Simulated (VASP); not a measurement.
# La4BrCl3O4 (P4mm) in VASP: single point with PBEsol

Aim: the single point of La4BrCl3O4 with PBEsol.

Program: VASP 6.6.1. These are calculated values, not measurements. Logs are shortened: lines on timing, memory, paths and dates and some standing lists are left out, and cuts for length are marked.

## 1. The cell of the first run

The structure is tetragonal, space group P4mm (No. 99). The conventional cell has a = 4.080 Å, b = 4.080 Å, c = 13.977 Å, α = 90.00°, β = 90.00°, γ = 90.00°. Br (site symmetry 4mm) has 6 La at 3.24 to 3.89 Å and 4 O at 3.36 Å and 4 Cl at 3.47 Å and 4 Br at 4.08 Å within 4.3 Å. Cl (site symmetry 4mm) has 6 La at 3.09 to 3.74 Å and 4 O at 3.25 Å and 8 Cl at 3.39 to 4.08 Å within 4.1 Å. Within 4.2 Å of Cl (site symmetry 4mm) lie 6 La at 3.18 to 3.74 Å and 4 O at 3.26 Å and 4 Br at 3.47 Å and 4 Cl at 4.08 Å. Within 4.1 Å of Cl (site symmetry 4mm) lie 6 La at 3.12 to 3.72 Å and 4 O at 3.24 Å and 8 Cl at 3.39 to 4.08 Å. La (site symmetry 4mm) has 4 O at 2.37 Å and 4 Cl at 3.18 Å and 1 Br at 3.26 Å within 3.3 Å. La (site symmetry 4mm) has 4 O at 2.37 Å and 5 Cl at 3.09 to 3.17 Å within 3.2 Å. La (site symmetry 4mm) has 4 O at 2.37 Å within 3.1 Å. La (site symmetry 4mm) has 4 O at 2.36 Å and 5 Cl at 3.12 to 3.18 Å within 3.2 Å.

## 2. Single point, PBEsol

File INCAR:

```
SYSTEM = La4BrCl3O4
PREC = Accurate ; ENCUT = 520
EDIFF = 1E-6 ; ISMEAR = 0
SIGMA = 0.02 ; LREAL = .False.
LASPH = .True. ; NELM = 80
ALGO = Normal ; ISIF = 2
LWAVE = .False. ; LCHARG = .False.
GGA = PS ; NBANDS = 60
```

File KPOINTS:

```
Automatic mesh
0
Gamma
  6 6 2
  0 0 0
```

File POSCAR:

```
La4BrCl3O4
1.0
    4.0800806195      0.0000000000      0.0000000000
    0.0000000000      4.0800806195      0.0000000000
    0.0000000000      0.0000000000     13.9767576790
Br Cl La O
1 3 4 4
Direct
    0.0000000000      0.0000000000      0.3149039776
    0.0000000000      0.0000000000      0.8139921519
    0.5000000000      0.5000000000      0.1773656264
    0.5000000000      0.5000000000      0.6864855298
    0.0000000000      0.0000000000      0.0815393796
    0.0000000000      0.0000000000      0.5930287643
    0.5000000000      0.5000000000      0.4204997864
    0.5000000000      0.5000000000      0.9094522032
    0.5000000000      0.0000000000      0.9950212844
    0.5000000000      0.0000000000      0.5063450061
    0.0000000000      0.5000000000      0.9950212844
    0.0000000000      0.5000000000      0.5063450061
```

Potentials or basis: VASP PAW PBE potentials, release 64 (Br, Cl, La, O).

Started as:

```
> cat potpaw_PBE.64/Br/POTCAR potpaw_PBE.64/Cl/POTCAR potpaw_PBE.64/La/POTCAR potpaw_PBE.64/O/POTCAR > POTCAR
> mpirun -np 1 vasp_std > vasp.out
```

OUTCAR:

```text
SYSTEM = La4BrCl3O4
   PREC = Accurate
   ENCUT = 520
   EDIFF = 1E-6
   ISMEAR = 0
   LREAL = .False.
   LASPH = .True.
   NELM = 80
   ISIF = 2
   GGA = PS

 ion  position               nearest neighbor table
   1  0.000  0.000  0.315-
   2  0.000  0.000  0.814-   6 3.09
   3  0.500  0.500  0.177-
   4  0.500  0.500  0.686-   8 3.12   6 3.17   6 3.17   6 3.17   6 3.17
   5  0.000  0.000  0.082-   9 2.37  11 2.37  11 2.37   9 2.37
   6  0.000  0.000  0.593-  10 2.37  12 2.37  12 2.37  10 2.37   2 3.09   4 3.17   4 3.17   4 3.17
                             4 3.17
   7  0.500  0.500  0.420-  10 2.37  12 2.37  10 2.37  12 2.37
   8  0.500  0.500  0.909-   9 2.36  11 2.36   9 2.36  11 2.36   4 3.12
   9  0.500  0.000  0.995-   8 2.36   8 2.36   5 2.37   5 2.37
  10  0.500  0.000  0.506-   7 2.37   7 2.37   6 2.37   6 2.37
  11  0.000  0.500  0.995-   8 2.36   8 2.36   5 2.37   5 2.37
  12  0.000  0.500  0.506-   7 2.37   7 2.37   6 2.37   6 2.37

  LATTYP: Found a simple tetragonal cell.
 ALAT       =     4.0800806195
 C/A-ratio  =     3.4256082128

  Lattice vectors:

 A1 = (   4.0800806195,   0.0000000000,   0.0000000000)
 A2 = (   0.0000000000,   4.0800806195,   0.0000000000)
 A3 = (   0.0000000000,   0.0000000000,  13.9767576790)

Analysis of symmetry for initial positions (statically):
=====================================================================
 Subroutine PRICEL returns:
 Original cell was already a primitive cell.

 Routine SETGRP: Setting up the symmetry group for a
 simple tetragonal supercell.

 Subroutine GETGRP returns: Found  8 space group operations
 (whereof  8 operations were pure point group operations)
 out of a pool of 16 trial point group operations.

The static configuration has the point symmetry C_4v.

Analysis of symmetry for dynamics (positions and initial velocities):
=====================================================================
 Subroutine PRICEL returns:
 Original cell was already a primitive cell.

 Routine SETGRP: Setting up the symmetry group for a
 simple tetragonal supercell.

 Subroutine GETGRP returns: Found  8 space group operations
 (whereof  8 operations were pure point group operations)
 out of a pool of 16 trial point group operations.

The dynamic configuration has the point symmetry C_4v.

 Subroutine INISYM returns: Found  8 space group operations
 (whereof  8 operations are pure point group operations),
 and found     1 'primitive' translations

----------------------------------------------------------------------------------------

                                     Primitive cell

  volume of cell :     232.6719

  direct lattice vectors                    reciprocal lattice vectors
     4.080080620  0.000000000  0.000000000     0.245093196  0.000000000  0.000000000
     0.000000000  4.080080620  0.000000000     0.000000000  0.245093196  0.000000000
     0.000000000  0.000000000 13.976757679     0.000000000  0.000000000  0.071547352

  length of vectors
     4.080080620  4.080080620 13.976757679     0.245093196  0.245093196  0.071547352

  position of ions in fractional coordinates (direct lattice)
     0.000000000  0.000000000  0.314903978
     0.000000000  0.000000000  0.813992152
     0.500000000  0.500000000  0.177365626
     0.500000000  0.500000000  0.686485530
     0.000000000  0.000000000  0.081539380
     0.000000000  0.000000000  0.593028764
     0.500000000  0.500000000  0.420499786
     0.500000000  0.500000000  0.909452203
     0.500000000  0.000000000  0.995021284
     0.500000000  0.000000000  0.506345006
     0.000000000  0.500000000  0.995021284
     0.000000000  0.500000000  0.506345006

  ion indices of the primitive-cell ions
   primitive index   ion index
                 1           1
                 2           2
                 3           3
                 4           4
                 5           5
                 6           6
                 7           7
                 8           8
                 9           9
                10          10
                11          11
                12          12

----------------------------------------------------------------------------------------

 KPOINTS: Automatic mesh

Automatic generation of k-mesh.
 Grid dimensions read from file:
 generate k-points for:    6    6    2

 Generating k-lattice:

  Cartesian coordinates                     Fractional coordinates (reciprocal lattice)
     0.040848866  0.000000000  0.000000000     0.166666667  0.000000000  0.000000000
     0.000000000  0.040848866  0.000000000     0.000000000  0.166666667  0.000000000
     0.000000000  0.000000000  0.035773676     0.000000000  0.000000000  0.500000000

  Length of vectors
     0.040848866  0.040848866  0.035773676

  Shift w.r.t. Gamma in fractional coordinates (k-lattice)
     0.000000000  0.000000000  0.000000000

 Subroutine IBZKPT returns following result:
 ===========================================

 Found     20 irreducible k-points:

 Following reciprocal coordinates:
            Coordinates               Weight
  0.000000  0.000000  0.000000      1.000000
  0.166667  0.000000  0.000000      4.000000
  0.333333  0.000000  0.000000      4.000000
  0.500000  0.000000  0.000000      2.000000
  0.166667  0.166667  0.000000      4.000000
  0.333333  0.166667  0.000000      8.000000
[... 12 lines left out ...]
  0.500000  0.333333  0.500000      4.000000
  0.500000  0.500000  0.500000      1.000000
   k-points           NKPTS =     20   k-points in BZ     NKDIM =     20   number of bands    NBANDS=     60
   number of dos      NEDOS =    301   number of ions     NIONS =     12
   total plane-waves  NPLWV =  97200
   dimension x,y,z NGX =    30 NGY =   30 NGZ =  108
   dimension x,y,z NGXF=    60 NGYF=   60 NGZF=  216
   ions per type =               1   3   4   4
   NGX,Y,Z   is equivalent  to a cutoff of  12.22, 12.22, 12.85 a.u.
   NGXF,Y,Z  is equivalent  to a cutoff of  24.45, 24.45, 25.69 a.u.
 SYSTEM =  La4BrCl3O4
   PREC   = accura    normal or accurate (medium, high low for compatibility)
   ISTART =      0    job   : 0-new  1-cont  2-samecut
   ICHARG =      2    charge: 1-file 2-atom 10-const
   ISPIN  =      1    spin polarized calculation?
   LNONCOLLINEAR =      F non collinear calculations
   LSORBIT =      F    spin-orbit coupling
   LASPH  =      T    aspherical Exc in radial PAW
   ENCUT  =  520.0 eV  38.22 Ry    6.18 a.u.   7.59  7.59 25.99*2*pi/ulx,y,z
   NELM   =     80;   NELMIN=  2; NELMDL= -5     # of ELM steps
   EDIFF  = 0.1E-05   stopping-criterion for ELM
   LREAL  =      F    real-space projection
[... 7 lines left out ...]
   TEBEG  =    0.0;   TEEND  =   0.0 temperature during run
   PSTRESS=    0.0 pullay stress
   NELECT =      96.0000    total number of electrons
   NUPDOWN=      -1.0000    fix difference up-down
   EMIN   =  10.00;   EMAX   =-10.00  energy-range for DOS
   EFERMI =   0.00;   METHOD = LEGACY
   ISMEAR =     0;   SIGMA  =   0.02  broadening in eV -4-tet -1-fermi 0-gaus
   EFERMI_NEDOS =   21; number of points for ismear=-14 and -15
   IALGO  =     38    algorithm
   IMIX   =      4    mixing-type and parameters
     AMIX     =   0.40;   BMIX     =  1.00
     AMIX_MAG =   1.60;   BMIX_MAG =  1.00
  volume/ion in A,a.u.               =      19.39       130.85
  Fermi-wavevector in a.u.,A,eV,Ry     =   1.218757  2.303118 20.209680  1.485370
  Thomas-Fermi vector in A             =   2.354033
   LORBIT       =      0    0 simple, 1 ext, 2 COOP (PROOUT), +10 PAW based schemes
   GGA     = PS    functional components
   LHFCALC =     F    Hartree Fock is set to
   AEXX    =    0.0000 exact exchange contribution
   IVDW    =     0    specifies the selected vdW correction
   LEPSILON=     F    determine dielectric tensor
   LRPA    =     F    only Hartree local field effects (RPA)
 non-spin polarized calculation
 Gauss-broadening in eV      SIGMA  =   0.02
  energy-cutoff  :      520.00
  volume of cell :      232.67
 maximum number of plane-waves:      6312
   NGX = 15   NGY = 15   NGZ = 51

 number of electron      96.0000000 magnetization

 Free energy of the ion-electron system (eV)
  ---------------------------------------------------
  ext. energy  EPLUGINS =         0.00000000
  ---------------------------------------------------
  free energy    TOTEN  =       -88.13351247 eV

  energy without entropy =      -88.13351247  energy(sigma->0) =      -88.13351247

 E-fermi :   4.9348     XC(G=0): -10.3355

 val. band max:        4.8281008222   @ k =   0.0000   0.0000   0.0000
 cond. band min:       8.6713228460   @ k =   0.0000   0.0000   0.0000
 fundamental gap:      3.8432220239
 Fermi energy:         4.9347757876

 k-point     1 :       0.0000    0.0000    0.0000
  band No.  band energies     occupation
      1     -25.0789      2.00000
      2     -24.9876      2.00000
      3     -24.8508      2.00000
      4     -24.7593      2.00000
      5     -12.1263      2.00000
      6     -12.0262      2.00000
[... 52 lines left out ...]
     59      10.0140      0.00000
     60      10.0284      0.00000

 k-point     2 :       0.1667    0.0000    0.0000
  band No.  band energies     occupation
      1     -25.0524      2.00000
      2     -24.9609      2.00000
      3     -24.8535      2.00000
      4     -24.7623      2.00000
      5     -12.1744      2.00000
      6     -12.0765      2.00000
[... 52 lines left out ...]
     59      10.0050      0.00000
     60      10.0346      0.00000

 k-point     3 :       0.3333    0.0000    0.0000
  band No.  band energies     occupation
      1     -24.9881      2.00000
      2     -24.8957      2.00000
      3     -24.8699      2.00000
      4     -24.7798      2.00000
      5     -12.2667      2.00000
      6     -12.1682      2.00000
[... 1060 lines left out ...]
     59      10.0288      0.00000
     60      10.0329      0.00000

 k-point    20 :       0.5000    0.5000    0.5000
  band No.  band energies     occupation
      1     -24.8840      2.00000
      2     -24.8534      2.00000
      3     -24.7829      2.00000
      4     -24.7725      2.00000
      5     -12.5637      2.00000
      6     -12.5637      2.00000
[... 52 lines left out ...]
     59      10.0363      0.00000
     60      10.0617      0.00000

------------------------ aborting loop because EDIFF is reached ----------------------------------------

  FORCE on cell =-STRESS in cart. coord.  units (eV):
  Direction    XX          YY          ZZ          XY          YZ          ZX
  --------------------------------------------------------------------------------------
  -------------------------------------------------------------------------------------
  Total       -0.1812517     -0.1812517     -0.1774554      0.0000000      0.0000000      0.0000000
  in kB       -1.2480985     -1.2480985     -1.2219569      0.0000000      0.0000000      0.0000000
  external PRESSURE =      -1.2393846 kB  Pullay stress =       0.0000000 kB

 VOLUME and BASIS-vectors are now :
 -----------------------------------------------------------------------------
  energy-cutoff  :      520.00
  volume of cell :      232.67
      direct lattice vectors                 reciprocal lattice vectors
     4.080080620  0.000000000  0.000000000     0.245093196  0.000000000  0.000000000
     0.000000000  4.080080620  0.000000000     0.000000000  0.245093196  0.000000000
     0.000000000  0.000000000 13.976757679     0.000000000  0.000000000  0.071547352

 POSITION                                       TOTAL-FORCE (eV/Angst)
 -----------------------------------------------------------------------------------
      0.00000      0.00000      4.40134        -0.000000      0.000000     -0.000204
      0.00000      0.00000     11.37697        -0.000000      0.000000     -0.002113
      2.04004      2.04004      2.47900        -0.000000      0.000000      0.001692
      2.04004      2.04004      9.59484        -0.000000     -0.000000      0.003281
      0.00000      0.00000      1.13966        -0.000000      0.000000     -0.008465
      0.00000      0.00000      8.28862        -0.000000      0.000000     -0.007798
      2.04004      2.04004      5.87722         0.000000      0.000000      0.006418
      2.04004      2.04004     12.71119        -0.000000     -0.000000      0.006626
      2.04004      0.00000     13.90717        -0.000000      0.000000      0.000439
      2.04004      0.00000      7.07706        -0.000000      0.000000     -0.000158
      0.00000      2.04004     13.90717        -0.000000      0.000000      0.000439
      0.00000      2.04004      7.07706        -0.000000     -0.000000     -0.000158
 -----------------------------------------------------------------------------------
    total drift:                                0.000000      0.000000     -0.000952

  FREE ENERGIE OF THE ION-ELECTRON SYSTEM (eV)
  ---------------------------------------------------
  free  energy   TOTEN  =       -88.1335124704 eV

  energy  without entropy=      -88.1335124704  energy(sigma->0) =      -88.13351247
```

Run time: 5.4 min. Hardware: 1 thread of Intel Xeon 6975P-C (Granite Rapids), shared host; peak memory 0.47 GiB.

What came out:

| Property | Result |
| --- | --- |
| Free energy | -88.1335 eV |
| Pressure | -0.1 GPa |
| Largest force | 0.008 eV/Å |
| Band gap on the k mesh | 3.84 eV |

Forces on the atoms (eV/Å):
```
Br   0.000  0.000  0.000
Cl   0.000  0.000 -0.002
Cl   0.000  0.000  0.002
Cl   0.000  0.000  0.003
La   0.000  0.000 -0.008
La   0.000  0.000 -0.008
La   0.000  0.000  0.006
La   0.000  0.000  0.007
O    0.000  0.000  0.000
O    0.000  0.000  0.000
O    0.000  0.000  0.000
O    0.000  0.000  0.000
```

Caveat: the PAW data sets were made with another functional, which shifts forces and pressure a little; spin-orbit coupling is left out, which moves the levels of the heavy elements.
